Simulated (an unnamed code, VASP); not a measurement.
# Cross-check of SnSe2O6 (Pa-3) between VASP and the unnamed code

One calculation is typed for both programs; each brings its own data sets. How far apart do they land? Of the first pair: The structure shown is the start of the unnamed-code relaxation below; VASP solves that cell, so the two are compared at the walk's first step.

Main program and level: unnamed code; plane waves, with VASP 6.6.1 beside it; r2SCAN.

## Step 1: Set-up

The structure is cubic, space group Pa-3 (No. 205). The conventional cell has a = 8.234 Å, b = 8.234 Å, c = 8.234 Å, α = 90.00°, β = 90.00°, γ = 90.00°. Nearest to Sn lie 6 O at 2.05 Å. Se has 3 O at 1.71 Å nearest. Nearest to O lie 1 Se at 1.71 Å and 1 Sn at 2.05 Å. Farther neighbours and most contacts between anions are not listed.

## Step 2: unnamed code: relaxation, r2SCAN

The unnamed code runs on its PAW soft_1 files.

The two programs are compared at the cell with which this relaxation starts, whose forces are those of its first step.

File input.yaml:

```yaml
crystal:
  lattice:
    - [8.2341808, 0.0, 0.0]
    - [0.0, 8.2341808, 0.0]
    - [0.0, 0.0, 8.2341808]
  atoms:
    - { symbol: Sn, position: [0.5, 0.5, 0.0] }
    - { symbol: Sn, position: [0.5, 0.0, 0.5] }
    - { symbol: Sn, position: [0.0, 0.0, 0.0] }
    - { symbol: Sn, position: [0.0, 0.5, 0.5] }
    - { symbol: Se, position: [0.83293778, 0.16706222, 0.66706222] }
    - { symbol: Se, position: [0.16706222, 0.83293778, 0.33293778] }
    - { symbol: Se, position: [0.66706222, 0.66706222, 0.66706222] }
    - { symbol: Se, position: [0.16706222, 0.66706222, 0.83293778] }
    - { symbol: Se, position: [0.33293778, 0.16706222, 0.83293778] }
    - { symbol: Se, position: [0.83293778, 0.33293778, 0.16706222] }
    - { symbol: Se, position: [0.66706222, 0.83293778, 0.16706222] }
    - { symbol: Se, position: [0.33293778, 0.33293778, 0.33293778] }
    - { symbol: O, position: [0.24461181, 0.46527905, 0.46673878] }
    - { symbol: O, position: [0.96673878, 0.24461181, 0.03472095] }
    - { symbol: O, position: [0.03326122, 0.74461181, 0.46527905] }
    - { symbol: O, position: [0.46673878, 0.25538819, 0.96527905] }
    - { symbol: O, position: [0.25538819, 0.96527905, 0.46673878] }
    - { symbol: O, position: [0.53472095, 0.53326122, 0.75538819] }
    - { symbol: O, position: [0.96527905, 0.03326122, 0.75538819] }
    - { symbol: O, position: [0.53326122, 0.74461181, 0.03472095] }
    - { symbol: O, position: [0.53472095, 0.96673878, 0.25538819] }
    - { symbol: O, position: [0.46527905, 0.03326122, 0.74461181] }
    - { symbol: O, position: [0.75538819, 0.96527905, 0.03326122] }
    - { symbol: O, position: [0.25538819, 0.53472095, 0.96673878] }
    - { symbol: O, position: [0.03472095, 0.53326122, 0.74461181] }
    - { symbol: O, position: [0.03472095, 0.96673878, 0.24461181] }
    - { symbol: O, position: [0.24461181, 0.03472095, 0.96673878] }
    - { symbol: O, position: [0.46527905, 0.46673878, 0.24461181] }
    - { symbol: O, position: [0.75538819, 0.53472095, 0.53326122] }
    - { symbol: O, position: [0.96527905, 0.46673878, 0.25538819] }
    - { symbol: O, position: [0.03326122, 0.75538819, 0.96527905] }
    - { symbol: O, position: [0.46673878, 0.24461181, 0.46527905] }
    - { symbol: O, position: [0.53326122, 0.75538819, 0.53472095] }
    - { symbol: O, position: [0.96673878, 0.25538819, 0.53472095] }
    - { symbol: O, position: [0.74461181, 0.03472095, 0.53326122] }
    - { symbol: O, position: [0.74461181, 0.46527905, 0.03326122] }
basis:
  ecutwfc: 500
  xc_grid: 2
hamiltonian:
  xc: r2scan
  pseudopotentials: { kind: paw, paw: { folder: soft_1 } }
kpoints:
  mp_grid: { grid: [4, 4, 4] }
scf:
  occupations: { method: fermi_dirac, width: 0.01 }
  max_iter: 150
output:
  forces: true
  stress: true
relax:
  f_tol: 0.01
  max_steps: 60
  cell: {}
checkpoint:
  write: "../r2scan.run"
  compress: false
  write_wavefunctions: false
  write_every: 100000
```

Run with:

```sh
$ dft run input.yaml --threads 4 --pin off --max-ram 6594MiB --backend cpu --events-out ev --progress --plain --runs-dir out
```

Numbers of over 12 decimals in the logs are rounded to 6 here.

Log:

```text
Engine: dft, aarch64-unknown-linux-gnu
Pseudopotentials: kind: paw
Pseudopotential: Sn, paw, valence charge 14, recommended cutoff 500 eV (meta_gga), soft_1/Sn.paw
Pseudopotential: Se, paw, valence charge 16, recommended cutoff 500 eV (meta_gga), soft_1/Se.paw
Pseudopotential: O, paw, valence charge 6, recommended cutoff 500 eV (meta_gga), soft_1/O.paw
Functional definition: r2SCAN
  parameter k0 = 0.174
  parameter k1 = 0.065
  parameter a1 = 4.9479
  exchange = r2scan_x(k0 = k0, k1 = k1, a1 = a1)
  correlation = r2scan_c
Crystal: 36 atoms, lattice volume = 558.292 Å³
Basis set: ecut = 500 eV, 14147 PW (Γ), exchange–correlation on 128×128×128 points (8 copies of the dense FFT grid, shifted against one another)
Bands: 200, of which v1, the nominal top of the filled ones, is band 164 counted from 1 (163 counted from 0)
Symmetry: 24 space group operations
Space group: Pa-3 (ITA 205), of the structure as read, at distance tolerance 8.2e-5 Å
k-points: 11 of 64
Non-local potential: Sn, projectors of the file, l = 0: 2, l = 1: 2, l = 2: 2, l = 3: 1
Non-local potential: Se, projectors of the file, l = 0: 2, l = 1: 2, l = 2: 3, l = 3: 1
Non-local potential: O, projectors of the file, l = 0: 2, l = 1: 2, l = 2: 1
PAW form: soft (Blöchl's): semilocal exchange-correlation on the pseudo side does not see the compensation charge
PAW frozen core: Sn, regenerated for the run's functional (the file was generated under x = pbe(κ = 0.804, μ = 0.219515), c = pbe(β = 0.066725))
PAW frozen core: Se, regenerated for the run's functional (the file was generated under x = pbe(κ = 0.804, μ = 0.219515), c = pbe(β = 0.066725))
PAW frozen core: O, regenerated for the run's functional (the file was generated under x = pbe(κ = 0.804, μ = 0.219515), c = pbe(β = 0.066725))
PAW one-centre angular grid: Sn, 590 points (default); XC on 160 Gauss nodes
PAW one-centre angular grid: Se, 590 points (default); XC on 160 Gauss nodes
PAW one-centre angular grid: O, 302 points (default); XC on 160 Gauss nodes
Initial density: superposition of atomic densities (chi_scale 0.1, normalization cell, long waves kept (reshape's long-wave potential 0.09 eV rms))
Initial wavefunctions: pseudopotential atomic-orbital guess
Functional: x = r2scan, c = r2scan; τ floored in thin density (d = 2e-4 eV/Å³)
SCF iter   1: F=—  HF=-81615.013553 eV  |F-HF|=—  |Δ(HF+E_count)|=         —  Δρ=9.25e-2  dr2=4.93e1  dr2_τ=4.31e0  ethr=3.10e-3  ⟨swp⟩=5.0  Hψ=8295  notcnv=0  defer=144
preconditioner: auto → Resta (q_TF=auto, 2.497 Å⁻¹)  ε∞=3.0  [insulator: Δε(μ)=3.447 eV  Ē_g=17.629 eV  σ=0.010 eV  W_gap=1.00  n_scr=146 (ndim 8)  ℏωp=24.7 eV  f_vac=0.144  D(μ)=0.00/eV (n_scr^D=0)  ε∞_Penn≈3.0]
SCF iter   2: F=—  HF=-81604.722103 eV  |F-HF|=—  |Δ(HF+E_count)|=    1.03e1  Δρ=3.98e-2  dr2=4.59e0  dr2_τ=8.74e-1  ethr=3.10e-3  ⟨swp⟩=3.0  Hψ=3981  notcnv=0  defer=352
SCF iter   3: F=—  HF=-81604.565680 eV  |F-HF|=—  |Δ(HF+E_count)|=   1.56e-1  Δρ=1.63e-2  dr2=9.83e-1  dr2_τ=6.50e-2  ethr=1.40e-3  ⟨swp⟩=3.9  Hψ=3784  notcnv=0  defer=242
automatic band count: iteration 3 solves 190 bands in place of 200: the levels show a gap, and the empty bands left out lie too high to hold charge; the band table lists the bands solved (type scf.n_extra_bands for more)
SCF iter   4: F=—  HF=-81604.639868 eV  |F-HF|=—  |Δ(HF+E_count)|=   7.42e-2  Δρ=3.90e-3  dr2=4.87e-2  dr2_τ=4.66e-3  ethr=3.00e-4  ⟨swp⟩=3.0  Hψ=2812  notcnv=0  defer=242
SCF iter   5: F=—  HF=-81604.665984 eV  |F-HF|=—  |Δ(HF+E_count)|=   2.61e-2  Δρ=7.35e-4  dr2=2.26e-3  dr2_τ=1.22e-4  ethr=1.49e-5  ⟨swp⟩=2.2  Hψ=3236  notcnv=0  defer=242
SCF iter   6: F=—  HF=-81604.667999 eV  |F-HF|=—  |Δ(HF+E_count)|=   2.02e-3  Δρ=1.61e-4  dr2=1.39e-4  dr2_τ=1.16e-5  ethr=6.88e-7  ⟨swp⟩=2.0  Hψ=3696  notcnv=0  defer=242
SCF iter   7: F=—  HF=-81604.668039 eV  |F-HF|=—  |Δ(HF+E_count)|=   4.01e-5  Δρ=8.12e-5  dr2=2.63e-5  dr2_τ=1.52e-6  ethr=4.23e-8  ⟨swp⟩=2.0  Hψ=3652  notcnv=0  defer=242
SCF iter   8: F=—  HF=-81604.668712 eV  |F-HF|=—  |Δ(HF+E_count)|=   6.72e-4  Δρ=1.20e-5  dr2=1.07e-6  dr2_τ=6.73e-8  ethr=8.02e-9  ⟨swp⟩=2.0  Hψ=3220  notcnv=0  defer=242
SCF iter   9: F=—  HF=-81604.668713 eV  |F-HF|=—  |Δ(HF+E_count)|=   1.00e-6  Δρ=4.25e-6  dr2=9.77e-8  dr2_τ=2.95e-9  ethr=3.05e-11  ⟨swp⟩=5.0  Hψ=7896  notcnv=0
SCF iter  10: F=-81604.668713 eV  HF=-81604.668713 eV  |F-HF|=2.20e-9  |Δ(HF+E_count)|=   4.04e-8  Δρ=9.81e-7  dr2=5.92e-9  dr2_τ=3.18e-10  ethr=2.98e-11  ⟨swp⟩=4.0  Hψ=6763  notcnv=0
SCF 1 converged in 10 iterations: F = -81604.668713 eV  dr2 = 5.92e-9
  greatest PAW one-centre occupation: 1.000 electrons in one spin orbital (limit 2), on the Se atom at site 11 (counted from 0), in its partial waves of l = 2
[...]
Basis set: ecut = 500 eV, 13997 PW (Γ), exchange–correlation on 120×120×120 points (8 copies of the dense FFT grid, shifted against one another)
Initial wavefunctions: pseudopotential atomic-orbital guess (no wavefunctions were taken with the density)
iter 1 solved again at ethr=4.04e-8 eV; its pass at ethr=3.10e-3 eV (dr2=1.32e-4 eV) is discarded
SCF iter   1: F=—  HF=-81604.683322 eV  |F-HF|=—  |Δ(HF+E_count)|=         —  Δρ=1.40e-5  dr2=2.04e-7  dr2_τ=3.89e-7  ethr=4.04e-8  ⟨swp⟩=5.3  Hψ=15493  notcnv=0
[...]
SCF converged after 5 iterations
Free energy (F): -81604.683033 eV
Harris-Foulkes:  -81604.683033 eV  (|F-HF|=1.16e-10)
Internal energy: -81604.683033 eV  (E = F + TS)
E sigma→0 (E₀):  -81604.683033 eV
Fermi energy:    5.742582 eV
--- Per-component energies (eV) ---
  E_band       = -4996.233705
  E_kinetic    = 5627.374933
  E_local      = -40568.140472  (includes V_loc(G=0)·N_el)
  E_nonlocal   = -988.205778
  E_hartree    = 19154.455865
  E_xc         = -2793.946249
  E_vxc        = -3559.011392  (∫ρ·V_xc dr)
  E_paw        = -38691.439481  (= ΣΔE_a)
  E_vpaw       = -4043.223561  (= ΣTr[D̂ρ^β])
  E_aug_tail   = 0.006637  (compensation charges beyond the density's cutoff)
  E_vtau       = 226.053866  (kinetic-family band-sum trace: ∫τ·v_τ [+ j·A + Jᵃ·Aᵃ] dr)
  E_ewald      = -23332.845105
  E_core_change = -11.943382  (= ΣΔE_core)
  E_smearing   = -0.000000  (= −TS)
  E_closure    = -0.000000  (closes the sum)
  Σ components = -81604.683033   (vs F -81604.683033, Δ=0.00e0)
--- Forces (eV/Å), atoms counted from 1 ---
  atom   1  Sn    -0.00000000    -0.00000000    -0.00000000
  atom   2  Sn     0.00000000    -0.00000000     0.00000000
  atom   3  Sn    -0.00000000    -0.00000000    -0.00000000
  atom   4  Sn    -0.00000000     0.00000000     0.00000000
  atom   5  Se     0.00048207    -0.00048207    -0.00048207
  atom   6  Se    -0.00048207     0.00048207     0.00048207
  atom   7  Se    -0.00048207    -0.00048207    -0.00048207
  atom   8  Se    -0.00048207    -0.00048207     0.00048207
  atom   9  Se     0.00048207    -0.00048207     0.00048207
  atom  10  Se     0.00048207     0.00048207    -0.00048207
  atom  11  Se    -0.00048207     0.00048207    -0.00048207
  atom  12  Se     0.00048207     0.00048207     0.00048207
  atom  13  O     -0.00801078    -0.00016184     0.00105994
  atom  14  O      0.00105994    -0.00801078     0.00016184
  atom  15  O     -0.00105994    -0.00801078    -0.00016184
  atom  16  O      0.00105994     0.00801078    -0.00016184
  atom  17  O      0.00801078    -0.00016184     0.00105994
  atom  18  O      0.00016184    -0.00105994     0.00801078
  atom  19  O     -0.00016184    -0.00105994     0.00801078
  atom  20  O     -0.00105994    -0.00801078     0.00016184
  atom  21  O      0.00016184     0.00105994     0.00801078
  atom  22  O     -0.00016184    -0.00105994    -0.00801078
  atom  23  O      0.00801078    -0.00016184    -0.00105994
  atom  24  O      0.00801078     0.00016184     0.00105994
[...]
atom  29  O      0.00801078     0.00016184    -0.00105994
  atom  30  O     -0.00016184     0.00105994     0.00801078
  atom  31  O     -0.00105994     0.00801078    -0.00016184
  atom  32  O      0.00105994    -0.00801078    -0.00016184
  atom  33  O     -0.00105994     0.00801078     0.00016184
  atom  34  O      0.00105994     0.00801078     0.00016184
  atom  35  O     -0.00801078     0.00016184    -0.00105994
  atom  36  O     -0.00801078    -0.00016184    -0.00105994
  max |Σ_I F_I| component: 8.48e-18 eV/Å
--- Stress (GPa, compression-positive) ---
        0.013187       0.000000       0.000000
        0.000000       0.013187       0.000000
        0.000000       0.000000       0.013187
  P = ⅓ Tr σ = 0.0132 GPa (0.132 kbar)
--- Relaxed structure (3 steps of the walk, 3 accepted, 1 SCFs on fresh bases) ---
  F+E_penalty+E_count = -81604.68303271 eV   max|allowed force component| = 8.011e-3 eV/Å   (the final SCF, on the basis selected at the relaxed cell)
  cell:  # Å, volume = 555.6485 Å³
    - [8.221165, 0, 0]
    - [0, 8.221165, 0.0]
    - [0, 0.0, 8.221165]
  atoms:
    - { symbol: Sn, position: [0.5, 0.5, 0] }
    - { symbol: Sn, position: [0.5, 0, 0.5] }
    - { symbol: Sn, position: [0, 0, 0] }
    - { symbol: Sn, position: [0, 0.5, 0.5] }
    - { symbol: Se, position: [0.833448, 0.166552, 0.666552] }
    - { symbol: Se, position: [0.166552, 0.833448, 0.333448] }
    - { symbol: Se, position: [0.666552, 0.666552, 0.666552] }
    - { symbol: Se, position: [0.166552, 0.666552, 0.833448] }
    - { symbol: Se, position: [0.333448, 0.166552, 0.833448] }
    - { symbol: Se, position: [0.833448, 0.333448, 0.166552] }
    - { symbol: Se, position: [0.666552, 0.833448, 0.166552] }
    - { symbol: Se, position: [0.333448, 0.333448, 0.333448] }
    - { symbol: O, position: [0.244743, 0.465326, 0.466857] }
    - { symbol: O, position: [0.966857, 0.244743, 0.034674] }
    - { symbol: O, position: [0.033143, 0.744743, 0.465326] }
    - { symbol: O, position: [0.466857, 0.255257, 0.965326] }
    - { symbol: O, position: [0.255257, 0.965326, 0.466857] }
    - { symbol: O, position: [0.534674, 0.533143, 0.755257] }
    - { symbol: O, position: [0.965326, 0.033143, 0.755257] }
    - { symbol: O, position: [0.533143, 0.744743, 0.034674] }
    - { symbol: O, position: [0.534674, 0.966857, 0.255257] }
    - { symbol: O, position: [0.465326, 0.033143, 0.744743] }
    - { symbol: O, position: [0.755257, 0.965326, 0.033143] }
    - { symbol: O, position: [0.255257, 0.534674, 0.966857] }
    - { symbol: O, position: [0.034674, 0.533143, 0.744743] }
    - { symbol: O, position: [0.034674, 0.966857, 0.244743] }
    - { symbol: O, position: [0.244743, 0.034674, 0.966857] }
    - { symbol: O, position: [0.465326, 0.466857, 0.244743] }
    - { symbol: O, position: [0.755257, 0.534674, 0.533143] }
    - { symbol: O, position: [0.965326, 0.466857, 0.255257] }
    - { symbol: O, position: [0.033143, 0.755257, 0.965326] }
    - { symbol: O, position: [0.466857, 0.244743, 0.465326] }
    - { symbol: O, position: [0.533143, 0.755257, 0.534674] }
    - { symbol: O, position: [0.966857, 0.255257, 0.534674] }
    - { symbol: O, position: [0.744743, 0.034674, 0.533143] }
    - { symbol: O, position: [0.744743, 0.465326, 0.033143] }
```

The job ended after 2.7 min (4 threads of Arm Neoverse V1, shared host; peak memory 3.5 GiB).

## Step 3: VASP: single point, r2SCAN, start cell, pair 1

The same cell, functional, mesh and smearing now go to VASP, with its own data sets.

Lines of VASP's logs that name or quote its potential files are left out.

File INCAR:

```
SYSTEM = SnSe2O6
PREC = Accurate
ENCUT = 580
EDIFF = 1E-06
NELM = 120
ISMEAR = -1
SIGMA = 0.01
LREAL = Auto
ALGO = Normal
METAGGA = R2SCAN
LASPH = .TRUE.
NBANDS = 152
LORBIT = 11
LWAVE = .FALSE.
LCHARG = .FALSE.
ISIF = 2
GGA_COMPAT = .FALSE.
EFERMI = MIDGAP
LMIXTAU = .TRUE.
KPAR = 4
```

File POSCAR:

```
SnSe2O6
1.0
    8.2341810000      0.0000000000      0.0000000000
    0.0000000000      8.2341810000      0.0000000000
    0.0000000000      0.0000000000      8.2341810000
Sn Se O
4 8 24
Direct
    0.4999999393      0.4999999393      0.9999999393
    0.4999999393      0.9999999393      0.4999999393
    0.9999999393      0.9999999393      0.9999999393
    0.9999999393      0.4999999393      0.4999999393
    0.8329376959      0.1670621826      0.6670621826
    0.1670621826      0.8329376959      0.3329376959
    0.6670621826      0.6670621826      0.6670621826
    0.1670621826      0.6670621826      0.8329376959
    0.3329376959      0.1670621826      0.8329376959
    0.8329376959      0.3329376959      0.1670621826
    0.6670621826      0.8329376959      0.1670621826
    0.3329376959      0.3329376959      0.3329376959
    0.2446117288      0.4652789694      0.4667387382
    0.9667387382      0.2446117288      0.0347209091
    0.0332611403      0.7446117288      0.4652789694
    0.4667387382      0.2553881497      0.9652789694
    0.2553881497      0.9652789694      0.4667387382
    0.5347209091      0.5332611403      0.7553881497
    0.9652789694      0.0332611403      0.7553881497
    0.5332611403      0.7446117288      0.0347209091
    0.5347209091      0.9667387382      0.2553881497
    0.4652789694      0.0332611403      0.7446117288
    0.7553881497      0.9652789694      0.0332611403
    0.2553881497      0.5347209091      0.9667387382
    0.0347209091      0.5332611403      0.7446117288
    0.0347209091      0.9667387382      0.2446117288
    0.2446117288      0.0347209091      0.9667387382
    0.4652789694      0.4667387382      0.2446117288
    0.7553881497      0.5347209091      0.5332611403
    0.9652789694      0.4667387382      0.2553881497
    0.0332611403      0.7553881497      0.9652789694
    0.4667387382      0.2446117288      0.4652789694
    0.5332611403      0.7553881497      0.5347209091
    0.9667387382      0.2553881497      0.5347209091
    0.7446117288      0.0347209091      0.5332611403
    0.7446117288      0.4652789694      0.0332611403
```

File KPOINTS:

```
Automatic mesh
0
Gamma
4 4 4
0 0 0
```

PAW data sets: Sn_d, Se and O (PBE family, release 64).

Run with:

```sh
$ mpirun -np 4 vasp_std
```

Log:

```text
[banner, memory and clock lines left out]
running    4 mpi-ranks, on    1 nodes
[...]
|                                                                             |
|               ----> ADVICE to this user running VASP <----                  |
|                                                                             |
|     You enforced a specific xc type in the INCAR file but a different       |
|     [... a line on the potential file left out ...]
|     I HOPE YOU KNOW WHAT YOU ARE DOING!                                     |
|                                                                             |

 LDA part: xc-table for (None), standard interpolation
 POSCAR, INCAR and KPOINTS ok, starting setup
[...]
entering main loop
       N       E                     dE             d eps       ncg     rms          rms(c)
DAV:   1     0.362108185780E+04    0.36211E+04   -0.11530E+05  3352   0.202E+03
DAV:   2     0.198856122831E+03   -0.34222E+04   -0.32788E+04  3800   0.557E+02
DAV:   3    -0.451193727559E+03   -0.65005E+03   -0.62630E+03  3720   0.243E+02
DAV:   4    -0.505484258207E+03   -0.54291E+02   -0.52976E+02  3960   0.748E+01
[...]
DAV:  21    -0.398069542921E+03   -0.19742E-04   -0.57907E-06  3168   0.123E-02    0.110E-03
DAV:  22    -0.398069544017E+03   -0.10966E-05   -0.54182E-07  2056   0.358E-03    0.841E-04
DAV:  23    -0.398069543407E+03    0.61040E-06   -0.30135E-07  1744   0.236E-03
   1 F= -.39806954E+03 E0= -.39806954E+03  d E =0.000000E+00
```

Parts of OUTCAR (step 3):

```text
  Total        0.1675695      0.1675695      0.1675695     -0.0000000      0.0000000      0.0000000
  in kB        0.4808884      0.4808884      0.4808884     -0.0000000      0.0000000      0.0000000
  external PRESSURE =       0.4808884 kB  Pullay stress =       0.0000000 kB

 POSITION                                       TOTAL-FORCE (eV/Angst)
 -----------------------------------------------------------------------------------
      4.11709      4.11709      8.23418         0.000000      0.000000     -0.000000
      4.11709      8.23418      4.11709         0.000000      0.000000     -0.000000
      8.23418      8.23418      8.23418         0.000000      0.000000     -0.000000
      8.23418      4.11709      4.11709         0.000000      0.000000     -0.000000
      6.85856      1.37562      5.49271        -0.005915      0.005915      0.005915
      1.37562      6.85856      2.74147         0.005915     -0.005915     -0.005915
      5.49271      5.49271      5.49271         0.005915      0.005915      0.005915
      1.37562      5.49271      6.85856         0.005915      0.005915     -0.005915
      2.74147      1.37562      6.85856        -0.005915      0.005915     -0.005915
      6.85856      2.74147      1.37562        -0.005915     -0.005915      0.005915
      5.49271      6.85856      1.37562         0.005915     -0.005915      0.005915
      2.74147      2.74147      2.74147        -0.005915     -0.005915     -0.005915
      2.01418      3.83119      3.84321        -0.002313      0.010882      0.011968
      7.96030      2.01418      0.28590         0.011968     -0.002313     -0.010882
[...]
-----------------------------------------------------------------------------------
    total drift:                                0.007294      0.008314      0.013075

  FREE ENERGIE OF THE ION-ELECTRON SYSTEM (eV)
  ---------------------------------------------------
  free  energy   TOTEN  =      -398.0695434069 eV

  energy  without entropy=     -398.0695434069  energy(sigma->0) =     -398.06954341

[... 3 further parts left out ...]
[key lines of the parts left out:]
E-fermi :   2.6194
```

The run ends at a pressure of 0.05 GPa, with forces up to 0.016 eV/Å.

## Step 4: Differences

Known differences besides the potentials themselves: VASP keeps PBE cores, the unnamed code makes them for the functional; the data sets hold 328 valence electrons in the unnamed code (on its PAW soft_1 files) and 248 in VASP; the cutoff is 500 eV in the unnamed code and 580 eV in VASP (PREC = Accurate, projectors in real space). Total energies have different zeros and are not compared.

The largest component of a force difference here is 181 meV/Å.

## Step 5: unnamed code: relaxation, r2SCAN

This run makes the geometry at which the two programs are then compared. The cell compared in this pair holds 555.65 Å³, against 558.29 Å³ for the pair before.

The structure compared here is the end of the unnamed-code relaxation.

This is the run of step 2 again, met here at its other cell.

(Continued in part 2 of 2.)

[Lines on the potential files, build, host, timing and source positions are cut from VASP's logs without a mark.]

[Logs are printed without paths, hosts, clocks, repeated set-up lines and the standing remarks that a program may print on its own settings, such as how far it seeks lower states.]

[Hosts, paths, dates, database ids (printed as entryN), source tags and the programs' standing remarks are cut or masked in the printed files.]

[VASP runs that did not converge can be left out without a line of their own.]
